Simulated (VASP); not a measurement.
# RbLuO2 (R-3m) in VASP: a series of runs

Runs on RbLuO2. Level: r2SCAN. Tasks: single point.

Program: VASP 6.6.1. These are calculated values, not measurements. Logs are shortened: lines on timing, memory, paths and dates and some standing lists are left out, and cuts for length are marked.

### Step 1. The cell of the first run

It takes space group R-3m (No. 166, trigonal). The conventional cell has a = 3.400 Å, b = 3.400 Å, c = 19.463 Å, α = 90.00°, β = 90.00°, γ = 120.00°. Within 3.8 Å of Rb (site symmetry -3m) lie 6 O at 2.89 Å and 6 Rb at 3.40 Å and 6 Lu at 3.79 Å. Lu (site symmetry -3m) has 6 O at 2.26 Å within 3.0 Å. Within 3.0 Å of O (site symmetry 3m) lie 3 Lu at 2.26 Å and 3 Rb at 2.89 Å and 3 O at 2.99 Å.

### Step 2. Single point, r2SCAN

File POSCAR:

```
RbLuO2
1.0
    1.7001834213      0.9816013576      6.4877383197
   -1.7001834213      0.9816013576      6.4877383197
    0.0000000000     -1.9632027102      6.4877383205
Rb Lu O
1 1 2
Direct
    0.0000000000      0.0000000000      0.0000000000
    0.5000000000      0.5000000000      0.5000000000
    0.2246154200      0.2246154200      0.2246154200
    0.7753845800      0.7753845800      0.7753845800
```

File INCAR.step1:

```
PREC = Accurate ; ENCUT = 520
ISMEAR = -1 ; SIGMA = 0.02
LREAL = F ; LASPH = T
NELM = 100 ; NBANDS = 31
GGA = PE ; ALGO = Normal
EDIFF = 1E-4 ; LWAVE = T
LCHARG = F
```

File INCAR.step2:

```
PREC = Accurate ; ENCUT = 520
EDIFF = 1E-6 ; ISMEAR = -1
SIGMA = 0.02 ; LREAL = F
LASPH = T ; NELM = 100
ALGO = Normal ; ISIF = 2
LWAVE = F ; LCHARG = F
METAGGA = R2SCAN ; LMIXTAU = T
NBANDS = 31 ; ISTART = 1
```

File KPOINTS:

```
regular mesh
0
Gamma
  10 10 10
```

Potentials or basis: VASP PAW PBE potentials, release 64 (Rb_sv, Lu, O).

Command:

```
> cat potpaw_PBE.64/Rb_sv/POTCAR potpaw_PBE.64/Lu/POTCAR potpaw_PBE.64/O/POTCAR > POTCAR
> cp INCAR.step1 INCAR
> mpirun -np 1 vasp_std > vasp.out
> cp INCAR.step2 INCAR
> mpirun -np 1 vasp_std > vasp.out
```

OUTCAR:

```text
PREC = Accurate
   ENCUT = 520
   EDIFF = 1E-6
   ISMEAR = -1
   LREAL = F
   LASPH = T
   NELM = 100
   ISIF = 2
   METAGGA = R2SCAN
   ISTART = 1

 ion  position               nearest neighbor table
   1  0.000  0.000  0.000-   4 2.89   4 2.89   3 2.89   3 2.89   4 2.89   3 2.89   2 3.79   2 3.79
                             2 3.79   2 3.79   2 3.79   2 3.79
   2  0.500  0.500  0.500-   3 2.26   4 2.26   3 2.26   3 2.26   4 2.26   4 2.26   1 3.79   1 3.79
                             1 3.79   1 3.79   1 3.79   1 3.79
   3  0.225  0.225  0.225-   2 2.26   2 2.26   2 2.26   1 2.89   1 2.89   1 2.89
   4  0.775  0.775  0.775-   2 2.26   2 2.26   2 2.26   1 2.89   1 2.89   1 2.89

  LATTYP: Found a trigonal (rhomboedric) cell.
 ALAT       =     6.7782677283
 COS(alpha) =     0.8741700244

  Lattice vectors:

 A1 = (   1.7001834213,   0.9816013576,   6.4877383197)
 A2 = (  -1.7001834213,   0.9816013576,   6.4877383197)
 A3 = (   0.0000000000,  -1.9632027102,   6.4877383205)

Analysis of symmetry for initial positions (statically):
=====================================================================
 Subroutine PRICEL returns:
 Original cell was already a primitive cell.

 Routine SETGRP: Setting up the symmetry group for a
 trigonal (rhombohedral) supercell.

 Subroutine GETGRP returns: Found 12 space group operations
 (whereof 12 operations were pure point group operations)
 out of a pool of 12 trial point group operations.

The static configuration has the point symmetry D_3d.

Analysis of symmetry for dynamics (positions and initial velocities):
=====================================================================
 Subroutine PRICEL returns:
 Original cell was already a primitive cell.

 Routine SETGRP: Setting up the symmetry group for a
 trigonal (rhombohedral) supercell.

 Subroutine GETGRP returns: Found 12 space group operations
 (whereof 12 operations were pure point group operations)
 out of a pool of 12 trial point group operations.

The dynamic configuration has the point symmetry D_3d.

 Subroutine INISYM returns: Found 12 space group operations
 (whereof 12 operations are pure point group operations),
 and found     1 'primitive' translations

----------------------------------------------------------------------------------------

                                     Primitive cell

  volume of cell :      64.9644

[... 84 lines left out ...]
   ISTART =      1    job   : 0-new  1-cont  2-samecut
   ICHARG =      0    charge: 1-file 2-atom 10-const
   ISPIN  =      1    spin polarized calculation?
   LNONCOLLINEAR =      F non collinear calculations
   LSORBIT =      F    spin-orbit coupling
   LASPH  =      T    aspherical Exc in radial PAW
   ENCUT  =  520.0 eV  38.22 Ry    6.18 a.u.  12.60 12.60 12.60*2*pi/ulx,y,z
   NELM   =    100;   NELMIN=  2; NELMDL=  0     # of ELM steps
   EDIFF  = 0.1E-05   stopping-criterion for ELM
   LREAL  =      F    real-space projection
   EDIFFG = 0.1E-04   stopping-criterion for IOM
   NSW    =      0    number of steps for IOM
   IBRION =     -1    ionic relax: 0-MD 1-quasi-New 2-CG
   NFREE  =      0    steps in history (QN), initial steepest desc. (CG)
   ISIF   =      2    stress and relaxation
   ISYM   =      2    0-nonsym 1-usesym 2-fastsym
   POTIM  = 0.5000    time-step for ionic-motion
   TEBEG  =    0.0;   TEEND  =   0.0 temperature during run
   PSTRESS=    0.0 pullay stress
   NELECT =      46.0000    total number of electrons
   NUPDOWN=      -1.0000    fix difference up-down
   EMIN   =  10.00;   EMAX   =-10.00  energy-range for DOS
   EFERMI =   0.00;   METHOD = LEGACY
   ISMEAR =    -1;   SIGMA  =   0.02  broadening in eV -4-tet -1-fermi 0-gaus
   EFERMI_NEDOS =   21; number of points for ismear=-14 and -15
   IALGO  =     38    algorithm
   IMIX   =      4    mixing-type and parameters
     AMIX     =   0.40;   BMIX     =  1.00
     AMIX_MAG =   1.60;   BMIX_MAG =  1.00
  volume/ion in A,a.u.               =      16.24       109.60
  Fermi-wavevector in a.u.,A,eV,Ry     =   1.459158  2.757409 28.968730  2.129142
  Thomas-Fermi vector in A             =   2.575758
   LORBIT       =      0    0 simple, 1 ext, 2 COOP (PROOUT), +10 PAW based schemes
   METAGGA = R2SCAN    functional components
   LHFCALC =     F    Hartree Fock is set to
   AEXX    =    0.0000 exact exchange contribution
   IVDW    =     0    specifies the selected vdW correction
   LEPSILON=     F    determine dielectric tensor
   LRPA    =     F    only Hartree local field effects (RPA)
 non-spin polarized calculation
  energy-cutoff  :      520.00
  volume of cell :       64.96
 maximum number of plane-waves:      1775
   NGX = 25   NGY = 25   NGZ = 25

 number of electron      45.9999995 magnetization

 Free energy of the ion-electron system (eV)
  ---------------------------------------------------
  ext. energy  EPLUGINS =         0.00000000
  ---------------------------------------------------
  free energy    TOTEN  =       -75.75972301 eV

  energy without entropy =      -75.75972301  energy(sigma->0) =      -75.75972301

 E-fermi :   1.5859     XC(G=0): -11.2148

 val. band max:        1.1626391991   @ k =   0.0000   0.0000   0.0000
 cond. band min:       4.9588850956   @ k =   0.5000   0.5000  -0.0000
 fundamental gap:      3.7962458965
 Fermi energy:         1.5858844077

 k-point     1 :       0.0000    0.0000    0.0000
  band No.  band energies     occupation
      1     -53.5735      2.00000
      2     -25.9000      2.00000
      3     -23.9980      2.00000
      4     -23.4080      2.00000
      5     -23.4080      2.00000
      6     -16.1053      2.00000
[... 805 lines left out ...]
     30      10.8260      0.00000
     31      12.1641      0.00000

 [... further k-points ...]
[... 5 lines left out ...]
  --------------------------------------------------------------------------------------
  -------------------------------------------------------------------------------------
  Total        0.4076591      0.4076591      0.2733470      0.0000000     -0.0000000      0.0000000
  in kB       10.0538466     10.0538466      6.7413896      0.0000000     -0.0000000      0.0000000
  external PRESSURE =       8.9496942 kB  Pullay stress =       0.0000000 kB

 VOLUME and BASIS-vectors are now :
 -----------------------------------------------------------------------------
  energy-cutoff  :      520.00
  volume of cell :       64.96
      direct lattice vectors                 reciprocal lattice vectors
     1.700183421  0.981601358  6.487738320     0.294085917  0.169790583  0.051378973
    -1.700183421  0.981601358  6.487738320    -0.294085917  0.169790583  0.051378973
     0.000000000 -1.963202710  6.487738321     0.000000000 -0.339581166  0.051378973

 POSITION                                       TOTAL-FORCE (eV/Angst)
 -----------------------------------------------------------------------------------
      0.00000      0.00000      0.00000         0.000000      0.000000     -0.000000
      0.00000      0.00000      9.73161         0.000000     -0.000000      0.000000
      0.00000      0.00000      4.37174         0.000000      0.000000      0.082016
      0.00000      0.00000     15.09148         0.000000     -0.000000     -0.082016
 -----------------------------------------------------------------------------------
    total drift:                                0.000000      0.000000      0.000000

  FREE ENERGIE OF THE ION-ELECTRON SYSTEM (eV)
  ---------------------------------------------------
  free  energy   TOTEN  =       -75.7597230131 eV

  energy  without entropy=      -75.7597230131  energy(sigma->0) =      -75.75972301
```

OUTCAR.step1:

```text
PREC = Accurate
   ENCUT = 520
   ISMEAR = -1
   LREAL = F
   LASPH = T
[... 1045 lines left out ...]
      0.00000      0.00000      0.00000         0.000000      0.000000      0.000000
      0.00000      0.00000      9.73161         0.000000      0.000000      0.000000
      0.00000      0.00000      4.37174         0.000000      0.000000      0.216517
      0.00000      0.00000     15.09148         0.000000     -0.000000     -0.216517
 -----------------------------------------------------------------------------------
    total drift:                                0.000000      0.000000      0.000000

  FREE ENERGIE OF THE ION-ELECTRON SYSTEM (eV)
  ---------------------------------------------------
  free  energy   TOTEN  =       -25.9890205853 eV

  energy  without entropy=      -25.9890205853  energy(sigma->0) =      -25.98902059
```

OSZICAR.step1:

```text
N       E                     dE             d eps       ncg     rms          rms(c)
DAV:   1     0.360759680705E+03    0.36076E+03   -0.20370E+04 10527   0.446E+03
DAV:   2     0.130764562588E+02   -0.34768E+03   -0.32306E+03  9340   0.681E+02
DAV:   3    -0.277913793596E+02   -0.40868E+02   -0.40235E+02  8613   0.139E+02
DAV:   4    -0.308410585016E+02   -0.30497E+01   -0.30374E+01 11890   0.317E+01
DAV:   5    -0.309009401547E+02   -0.59882E-01   -0.59854E-01  9472   0.384E+00    0.145E+01
DAV:   6    -0.260518339790E+02    0.48491E+01   -0.17397E+01 10957   0.538E+01    0.787E+00
DAV:   7    -0.260806589665E+02   -0.28825E-01   -0.25372E+00 10956   0.220E+01    0.483E+00
DAV:   8    -0.260376510528E+02    0.43008E-01   -0.10145E+00 11729   0.252E+01    0.166E+00
DAV:   9    -0.259822898924E+02    0.55361E-01   -0.32517E-01 12316   0.151E+01    0.557E-01
DAV:  10    -0.259885129650E+02   -0.62231E-02   -0.82792E-02  8553   0.155E+00    0.223E-01
DAV:  11    -0.259889990214E+02   -0.48606E-03   -0.21957E-03 10325   0.398E-01    0.544E-02
DAV:  12    -0.259890205853E+02   -0.21564E-04   -0.16234E-04  7359   0.763E-01
   1 F= -.25989021E+02 E0= -.25989021E+02  d E =-.102585E-11
```

Wall time 21 min (1 thread of Intel Xeon 6975P-C (Granite Rapids), shared host); peak memory 0.57 GiB.

Results:

| Item | Value |
| --- | --- |
| Free energy | -75.7597 eV |
| Pressure | 0.9 GPa |
| Largest force | 0.082 eV/Å |
| Band gap on the k mesh | 3.80 eV (least direct gap 4.10 eV) |

Forces in eV/Å, atoms in the order of the input:
```
Rb   0.000  0.000  0.000
Lu   0.000  0.000  0.000
O    0.000  0.000  0.082
O    0.000  0.000 -0.082
```

Stress tensor (GPa, compression positive):
```
1.01 0.00 0.00
0.00 1.01 0.00
0.00 0.00 0.67
```

Caveat: the PAW data sets were made with another functional, which shifts forces and pressure a little; spin-orbit coupling is left out, which moves the levels of the heavy elements. A k mesh can miss the band edges.

### Step 3. Single point, r2SCAN

This run uses another cell than the first one, of 16.57 Å³/atom.

File POSCAR:

```
RbLuO2
1.0
    1.7114432412      0.9881022177      6.5307047197
   -1.7114432412      0.9881022177      6.5307047197
    0.0000000000     -1.9762044303      6.5307047205
Rb Lu O
1 1 2
Direct
    0.0000000000      0.0000000000      0.0000000000
    0.5000000000      0.5000000000      0.5000000000
    0.2241367143      0.2241367143      0.2241367143
    0.7758632857      0.7758632857      0.7758632857
```

File INCAR.step1:

```
SYSTEM = RbLuO2
PREC = Accurate
ENCUT = 520
ISMEAR = -1
SIGMA = 0.02
LREAL = .False.
LASPH = .True.
NELM = 60
NBANDS = 31
GGA = PE
ALGO = Normal
EDIFF = 1E-4
LWAVE = .True.
LCHARG = .False.
```

File INCAR.step2:

```
SYSTEM = RbLuO2
PREC = Accurate
ENCUT = 520
EDIFF = 1E-6
ISMEAR = -1
SIGMA = 0.02
LREAL = .False.
LASPH = .True.
NELM = 60
ALGO = Normal
ISIF = 2
LWAVE = .False.
LCHARG = .False.
METAGGA = R2SCAN
LMIXTAU = .True.
NBANDS = 31
ISTART = 1
```

File KPOINTS:

```
Automatic mesh
0
Gamma
  10 10 10
  0 0 0
```

Potentials or basis: VASP PAW PBE potentials, release 64 (Rb_sv, Lu, O).

Command:

```
> cat potpaw_PBE.64/Rb_sv/POTCAR potpaw_PBE.64/Lu/POTCAR potpaw_PBE.64/O/POTCAR > POTCAR
> cp INCAR.step1 INCAR
> mpirun -np 1 vasp_std > vasp.out
> cp INCAR.step2 INCAR
> mpirun -np 1 vasp_std > vasp.out
```

Run time: 30 min. Hardware: 1 thread of Intel Xeon 6975P-C (Granite Rapids), shared host; peak memory 0.61 GiB.

The run converged. Its results:

```
Free energy            : -75.7601 eV
Pressure               : -1.0 GPa
Largest force          : 0.079 eV/Å
Band gap on the k mesh : 3.81 eV (least direct gap 3.97 eV)
```

Forces in eV/Å, atoms in the order of the input:
```
Rb   0.000  0.000  0.000
Lu   0.000  0.000  0.000
O    0.000  0.000  0.079
O    0.000  0.000 -0.079
```

Levels at points of the mesh, in eV from the valence-band top:
```tsv
k point	band 21	band 22	band 23	band 24	band 25	band 26
(0.00, 0.00, 0.00)	-0.10	0.00	0.00	3.97	5.57	6.82
(0.50, 0.00, 0.00)	-1.27	-0.68	-0.60	4.78	5.36	7.64
(0.50, 0.50, 0.00)	-1.37	-0.50	-0.32	3.81	6.60	7.22
(0.50, 0.50, 0.50)	-0.60	-0.06	-0.06	4.66	5.82	7.03
```

Caveat: the PAW data sets were made with another functional, which shifts forces and pressure a little; spin-orbit coupling is left out, which moves the levels of the heavy elements.
